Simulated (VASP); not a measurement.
# ZrCoF6 (Fm-3m) in VASP: single point with PBEsol+U

Aim: the single point of ZrCoF6 with PBEsol+U.

All numbers are computed with VASP 6.6.1; they aren't measurements. Logs are shortened: lines on timing, memory, paths and dates and some standing lists are left out, and cuts for length are marked.

## (1) The cell of the first run

Symmetry: Fm-3m, No. 225, cubic system. Conventional cell: a = 7.989 Å, b = 7.989 Å, c = 7.989 Å, α = 90.00°, β = 90.00°, γ = 90.00°. Zr (site symmetry m-3m) has 6 F at 1.98 Å within 2.6 Å. Co (site symmetry m-3m) has 6 F at 2.01 Å within 2.7 Å. Within 2.6 Å of F (site symmetry 4mm) lie 1 Zr at 1.98 Å and 1 Co at 2.01 Å.

## (2) Single point, PBEsol+U

Input file INCAR:

```
SYSTEM = ZrCoF6
PREC = Accurate ; ENCUT = 520
EDIFF = 1E-7 ; ISMEAR = 0
SIGMA = 0.05 ; LREAL = .False.
LASPH = .True. ; NELM = 150
ALGO = Normal ; ISIF = 2
LWAVE = .False. ; LCHARG = .False.
LMAXMIX = 4 ; LDAU = .True.
LDAUTYPE = 2 ; LDAUL = -1 2 -1
LDAUU = 0 4 0 ; LDAUJ = 0 0 0
LDAUPRINT = 1 ; GGA = PS
NBANDS = 42
```

Input file KPOINTS:

```
Automatic mesh
0
Gamma
  4 4 4
  0 0 0
```

Input file POSCAR:

```
ZrCoF6
1.0
    0.0000000000      3.9944997300      3.9944997300
    3.9944997300      0.0000000000      3.9944997300
    3.9944997300      3.9944997300      0.0000000000
Zr Co F
1 1 6
Direct
    0.5000000000      0.5000000000      0.5000000000
    0.0000000000      0.0000000000      0.0000000000
    0.7480000000      0.2520000000      0.2520000000
    0.2520000000      0.7480000000      0.2520000000
    0.2520000000      0.7480000000      0.7480000000
    0.7480000000      0.2520000000      0.7480000000
    0.2520000000      0.2520000000      0.7480000000
    0.7480000000      0.7480000000      0.2520000000
```

Potentials or basis: VASP PAW PBE potentials, release 64 (Zr_sv, Co, F).

Run with:

```console
$ cat potpaw_PBE.64/Zr_sv/POTCAR potpaw_PBE.64/Co/POTCAR potpaw_PBE.64/F/POTCAR > POTCAR
$ mpirun -np 1 vasp_std > vasp.out
```

OUTCAR:

```text
SYSTEM = ZrCoF6
   PREC = Accurate
   ENCUT = 520
   EDIFF = 1E-7
   ISMEAR = 0
   LREAL = .False.
   LASPH = .True.
   NELM = 150
   ISIF = 2
   GGA = PS

 ion  position               nearest neighbor table
   1  0.500  0.500  0.500-   3 1.98   4 1.98   5 1.98   6 1.98   7 1.98   8 1.98
   2  0.000  0.000  0.000-   3 2.01   4 2.01   5 2.01   6 2.01   7 2.01   8 2.01
   3  0.748  0.252  0.252-   1 1.98   2 2.01
   4  0.252  0.748  0.252-   1 1.98   2 2.01
   5  0.252  0.748  0.748-   1 1.98   2 2.01
   6  0.748  0.252  0.748-   1 1.98   2 2.01
   7  0.252  0.252  0.748-   1 1.98   2 2.01
   8  0.748  0.748  0.252-   1 1.98   2 2.01

  LATTYP: Found a face centered cubic cell.
 ALAT       =     7.9889994600

  Lattice vectors:

 A1 = (   0.0000000000,   3.9944997300,   3.9944997300)
 A2 = (   3.9944997300,   0.0000000000,   3.9944997300)
 A3 = (   3.9944997300,   3.9944997300,   0.0000000000)

Analysis of symmetry for initial positions (statically):
=====================================================================
 Subroutine PRICEL returns:
 Original cell was already a primitive cell.

 Routine SETGRP: Setting up the symmetry group for a
 face centered cubic supercell.

 Subroutine GETGRP returns: Found 48 space group operations
 (whereof 48 operations were pure point group operations)
 out of a pool of 48 trial point group operations.

The static configuration has the point symmetry O_h .

Analysis of symmetry for dynamics (positions and initial velocities):
=====================================================================
 Subroutine PRICEL returns:
 Original cell was already a primitive cell.

 Routine SETGRP: Setting up the symmetry group for a
 face centered cubic supercell.

 Subroutine GETGRP returns: Found 48 space group operations
 (whereof 48 operations were pure point group operations)
[... 152 lines left out ...]
spin component  2

  0.9684  0.0000 -0.0000  0.0000  0.0000
  0.0000  0.9684 -0.0000  0.0000 -0.0000
 -0.0000 -0.0000  0.3614  0.0000  0.0000
  0.0000  0.0000  0.0000  0.9684  0.0000
  0.0000 -0.0000  0.0000  0.0000  0.3614

 occupancies and eigenvectors

  o =  0.3614  v =  0.0000 -0.0000  0.9962  0.0000 -0.0867  0.0000  0.0000  0.0000  0.0000  0.0000      0.0000  0.0000  0.0000  0.0000  0.0000  0.0000  0.0000  0.0000  0.0000  0.0000
  o =  0.3614  v =  0.0000  0.0000  0.0000  0.0000  0.0000  0.0000 -0.0000  0.9962  0.0000 -0.0867      0.0000  0.0000  0.0000  0.0000  0.0000  0.0000  0.0000  0.0000  0.0000  0.0000
  o =  0.3614  v =  0.0000 -0.0000 -0.0867  0.0000 -0.9962  0.0000  0.0000  0.0000  0.0000  0.0000      0.0000  0.0000  0.0000  0.0000  0.0000  0.0000  0.0000  0.0000  0.0000  0.0000
  o =  0.3614  v =  0.0000  0.0000  0.0000  0.0000  0.0000  0.0000 -0.0000 -0.0867  0.0000 -0.9962      0.0000  0.0000  0.0000  0.0000  0.0000  0.0000  0.0000  0.0000  0.0000  0.0000
  o =  0.9684  v =  0.0000  0.0000  0.0000  0.0000  0.0000  0.0000  0.9997 -0.0000 -0.0245 -0.0000      0.0000  0.0000  0.0000  0.0000  0.0000  0.0000  0.0000  0.0000  0.0000  0.0000
  o =  0.9684  v =  0.0000  0.9997 -0.0000 -0.0245 -0.0000  0.0000  0.0000  0.0000  0.0000  0.0000      0.0000  0.0000  0.0000  0.0000  0.0000  0.0000  0.0000  0.0000  0.0000  0.0000
  o =  0.9684  v =  1.0000  0.0000  0.0000  0.0000  0.0000  0.0000  0.0000  0.0000  0.0000  0.0000      0.0000  0.0000  0.0000  0.0000  0.0000  0.0000  0.0000  0.0000  0.0000  0.0000
  o =  0.9684  v =  0.0000  0.0000  0.0000  0.0000  0.0000  1.0000  0.0000  0.0000  0.0000  0.0000      0.0000  0.0000  0.0000  0.0000  0.0000  0.0000  0.0000  0.0000  0.0000  0.0000
  o =  0.9684  v =  0.0000  0.0000  0.0000  0.0000  0.0000  0.0000 -0.0245 -0.0000 -0.9997 -0.0000      0.0000  0.0000  0.0000  0.0000  0.0000  0.0000  0.0000  0.0000  0.0000  0.0000
  o =  0.9684  v =  0.0000 -0.0245 -0.0000 -0.9997 -0.0000  0.0000  0.0000  0.0000  0.0000  0.0000      0.0000  0.0000  0.0000  0.0000  0.0000  0.0000  0.0000  0.0000  0.0000  0.0000

 number of electron      63.0000020 magnetization

 Free energy of the ion-electron system (eV)
  ---------------------------------------------------
  ext. energy  EPLUGINS =         0.00000000
  ---------------------------------------------------
  free energy    TOTEN  =       -48.44693565 eV

  energy without entropy =      -48.42671266  energy(sigma->0) =      -48.43682416

 E-fermi :   1.8973     XC(G=0):  -8.4688

 val. band max:        1.8920716577   @ k =  -0.2500   0.2500   0.0000
 cond. band min:       1.9029662960   @ k =   0.5000   0.5000   0.0000
 fundamental gap:      0.0108946384
 Fermi energy:         1.8972836622

 k-point     1 :       0.0000    0.0000    0.0000
  band No.  band energies     occupation
      1     -48.3939      2.00000
      2     -27.2202      2.00000
      3     -27.2202      2.00000
      4     -27.2202      2.00000
      5     -22.8010      2.00000
      6     -22.5539      2.00000
[... 349 lines left out ...]
     41       9.4559      0.00000
     42      10.0950      0.00000

------------------------ aborting loop because EDIFF is reached ----------------------------------------

  FORCE on cell =-STRESS in cart. coord.  units (eV):
  Direction    XX          YY          ZZ          XY          YZ          ZX
  --------------------------------------------------------------------------------------
  -------------------------------------------------------------------------------------
  Total       -0.0697989     -0.0697989     -0.0697989     -0.0000000     -0.0000000      0.0000000
  in kB       -0.8772870     -0.8772870     -0.8772870     -0.0000000     -0.0000000      0.0000000
  external PRESSURE =      -0.8772870 kB  Pullay stress =       0.0000000 kB

 VOLUME and BASIS-vectors are now :
 -----------------------------------------------------------------------------
  energy-cutoff  :      520.00
  volume of cell :      127.47
      direct lattice vectors                 reciprocal lattice vectors
     0.000000000  3.994499730  3.994499730    -0.125172120  0.125172120  0.125172120
     3.994499730  0.000000000  3.994499730     0.125172120 -0.125172120  0.125172120
     3.994499730  3.994499730  0.000000000     0.125172120  0.125172120 -0.125172120

 POSITION                                       TOTAL-FORCE (eV/Angst)
 -----------------------------------------------------------------------------------
      3.99450      3.99450      3.99450        -0.000000     -0.000000      0.000000
      0.00000      0.00000      0.00000        -0.000000     -0.000000      0.000000
      2.01323      3.99450      3.99450        -1.145391     -0.000000      0.000000
      3.99450      2.01323      3.99450         0.000000     -1.145391      0.000000
      5.97577      3.99450      3.99450         1.145391     -0.000000      0.000000
      3.99450      5.97577      3.99450         0.000000      1.145391      0.000000
      3.99450      3.99450      2.01323         0.000000     -0.000000     -1.145391
      3.99450      3.99450      5.97577         0.000000     -0.000000      1.145391
 -----------------------------------------------------------------------------------
    total drift:                               -0.000000     -0.000000      0.000000

  FREE ENERGIE OF THE ION-ELECTRON SYSTEM (eV)
  ---------------------------------------------------
  free  energy   TOTEN  =       -48.4469356504 eV

  energy  without entropy=      -48.4267126635  energy(sigma->0) =      -48.43682416
```

OSZICAR:

```text
N       E                     dE             d eps       ncg     rms          rms(c)
DAV:   1     0.697943716451E+03    0.69794E+03   -0.31740E+04   672   0.148E+03
DAV:   2     0.189836815259E+02   -0.67896E+03   -0.63965E+03   788   0.416E+02
DAV:   3    -0.495361552154E+02   -0.68520E+02   -0.67264E+02   850   0.147E+02
DAV:   4    -0.528919719339E+02   -0.33558E+01   -0.33434E+01  1096   0.253E+01
DAV:   5    -0.529610082593E+02   -0.69036E-01   -0.68881E-01   896   0.303E+00    0.365E+01
DAV:   6    -0.481105793698E+02    0.48504E+01   -0.26494E+01   930   0.425E+01    0.179E+01
DAV:   7    -0.483355176780E+02   -0.22494E+00   -0.37709E+00   942   0.240E+01    0.103E+01
DAV:   8    -0.484128743473E+02   -0.77357E-01   -0.72014E-01   950   0.936E+00    0.302E+00
DAV:   9    -0.484444506601E+02   -0.31576E-01   -0.80555E-02   850   0.167E+00    0.491E-01
DAV:  10    -0.484464389536E+02   -0.19883E-02   -0.22210E-02   754   0.135E+00    0.345E-01
DAV:  11    -0.484467364975E+02   -0.29754E-03   -0.15681E-03   928   0.529E-01    0.109E-01
DAV:  12    -0.484469182524E+02   -0.18175E-03   -0.45767E-04   802   0.155E-01    0.253E-02
DAV:  13    -0.484469351175E+02   -0.16865E-04   -0.46608E-05   874   0.600E-02    0.919E-03
DAV:  14    -0.484469356088E+02   -0.49126E-06   -0.47786E-06   894   0.146E-02    0.339E-03
DAV:  15    -0.484469356504E+02   -0.41604E-07   -0.90610E-07   820   0.114E-02
   1 F= -.48446936E+02 E0= -.48436824E+02  d E =-.202230E-01
```

stdout:

```text
POSCAR found type information on POSCAR ZrCoF
 POSCAR found :  3 types and       8 ions
 scaLAPACK will be used
 -----------------------------------------------------------------------------
|                                                                             |
|                                                                             |
|     You enforced a specific xc type in the INCAR file but a different       |
|     I HOPE YOU KNOW WHAT YOU ARE DOING!                                     |
|                                                                             |
 -----------------------------------------------------------------------------

 LDA part: xc-table for (Slater+PW92), standard interpolation
 POSCAR, INCAR and KPOINTS ok, starting setup
 FFT: planning ... GRIDC
 FFT: planning ... GRID_SOFT
 FFT: planning ... GRID
 WAVECAR not read
 entering main loop
```

It took 50 s on 1 thread of Oxide Virtual Turin-like, shared host; peak memory 0.23 GiB.

Results:

| Quantity | Value |
| --- | --- |
| Free energy | -48.4469 eV |
| Pressure | -0.1 GPa |
| Largest force | 1.145 eV/Å |
| Band gap on the k mesh | zero (an odd number of electrons rules out a gap without spin polarisation) |

Forces in eV/Å, atoms in the order of the input:
```
Zr   0.000  0.000  0.000
Co   0.000  0.000  0.000
F   -1.145  0.000  0.000
F    0.000 -1.145  0.000
F    1.145  0.000  0.000
F    0.000  1.145  0.000
F    0.000  0.000 -1.145
F    0.000  0.000  1.145
```

Levels at points of the mesh, in eV from the Fermi level:
```tsv
k point	band 28	band 29	band 30	band 31	band 32	band 33	band 34	band 35	band 36	band 37
(0.00, 0.00, 0.00)	-4.65	-3.03	-3.03	-3.03	-0.18	-0.18	2.74	2.74	2.74	3.15
(0.50, 0.00, 0.00)	-4.90	-2.83	-2.80	-2.80	0.24	0.24	2.66	2.76	2.76	5.36
(0.50, 0.50, 0.00)	-4.65	-3.02	-2.70	-2.70	-0.18	0.01	2.75	2.85	2.85	4.55
```

Eigenvalues of the final occupation matrices:
| site | spin | trace | eigenvalues |
| --- | --- | --- | --- |
| site 2 d | 1 | 3.63 | 0.36 0.36 0.97 0.97 0.97 |
| site 2 d | 2 | 3.63 | 0.36 0.36 0.97 0.97 0.97 |

Caveat: the PAW data sets were made with another functional, which shifts forces and pressure a little; an odd number of electrons without spin polarisation forces a metal; a magnetic or distorted state may lie lower; the run has no spin polarisation; U without spin polarisation on a metal has little footing. Spin polarisation is off, so any magnetic state and its effect on volume and gap are missing.
